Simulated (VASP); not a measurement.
Sr3BiAs:

```
Sr Bi As
1.0
     5.88000    0.00000    0.00000
     0.00000    5.88000    0.00000
     0.00000    0.00000    5.88000
Sr Bi As
3 1 1
Direct
  0.98136 0.52298 0.46207
  0.44280 0.06761 0.46607
  0.46228 0.46725 0.08781
  0.11669 0.99044 0.98487
  0.49686 0.45172 0.49918
```

The cell comes from a database or a generator and needn't be the stable form of this composition.

The cell isn't the ideal one: all atoms moved at random, sigma 0.4 Å a component.

- Program: VASP 6.6.1
- Task: relaxation of cell and atoms
- Functional: PBE
- Potentials or basis: VASP PAW PBE potentials, release 64 (Sr_sv, Bi_d, As)
- Cutoff: 600 eV
- k mesh: 4 × 4 × 4
- Occupations: methfessel-paxton, width 0.1 eV
- Spin: no spin polarisation

At the start: pressure 7.9 GPa; volume 40.66 Å³/atom.

Task: Where does the relaxation end?

Result: Over 20 steps the energy falls by 796.1 meV/atom and the volume is 41.64 Å³/atom (+2.4 %); space group P1 (No. 1, to 0.05 Å).

The path:
| step | energy change (eV) | largest force (eV/Å) | pressure (GPa) | volume (Å³) |
| --- | --- | --- | --- | --- |
| 1 | 0.0000 | 9.6430 | 7.86 | 203.30 |
| 2 | -2.5770 | 0.8222 | -3.48 | 266.64 |
| 3 | -3.1854 | 1.4418 | -1.82 | 236.51 |
| 4 | -3.1861 | 1.4872 | -1.75 | 235.82 |
| 5 | -3.5714 | 1.1422 | -1.05 | 222.54 |
| 6 | -3.7794 | 0.5902 | 0.76 | 205.62 |
| 7 | -3.7802 | 0.5462 | 0.63 | 206.56 |
| 8 | -3.8384 | 0.5600 | 0.15 | 209.66 |
| 9 | -3.8593 | 0.6699 | -0.26 | 212.86 |
| 10 | -3.9107 | 0.4593 | -0.23 | 212.10 |
| 11 | -3.9566 | 0.3101 | -0.11 | 210.28 |
| 12 | -3.9713 | 0.1113 | 0.14 | 207.93 |
| 13 | -3.9714 | 0.1034 | 0.11 | 208.14 |
| 14 | -3.9747 | 0.0694 | -0.10 | 209.58 |
| 15 | -3.9747 | 0.0688 | -0.11 | 209.58 |
| 16 | -3.9761 | 0.0579 | 0.02 | 208.47 |
| 17 | -3.9763 | 0.0599 | 0.07 | 208.03 |
| 18 | -3.9776 | 0.0482 | 0.05 | 208.05 |
| 19 | -3.9795 | 0.0697 | 0.00 | 208.10 |
| 20 | -3.9807 | 0.0175 | -0.02 | 208.19 |

Final structure:
```
Sr Bi As
1.0
     6.03591   -0.03560    0.02489
    -0.02773    5.87338   -0.00485
     0.02599   -0.00338    5.87274
Sr Bi As
3 1 1
Direct
  0.00068 0.52376 0.48755
  0.45360 0.00002 0.50047
  0.45489 0.49559 0.00043
  0.07812 0.98185 0.01038
  0.51270 0.49878 0.50117
```

The PBE cell relaxation behind this (5 atoms in its input) took 48 min on one MPI rank of Intel Xeon Platinum 8375C (Ice Lake). The command was `mpirun -np 1 vasp_std > vasp.out`. The host was shared, so the time is rough.
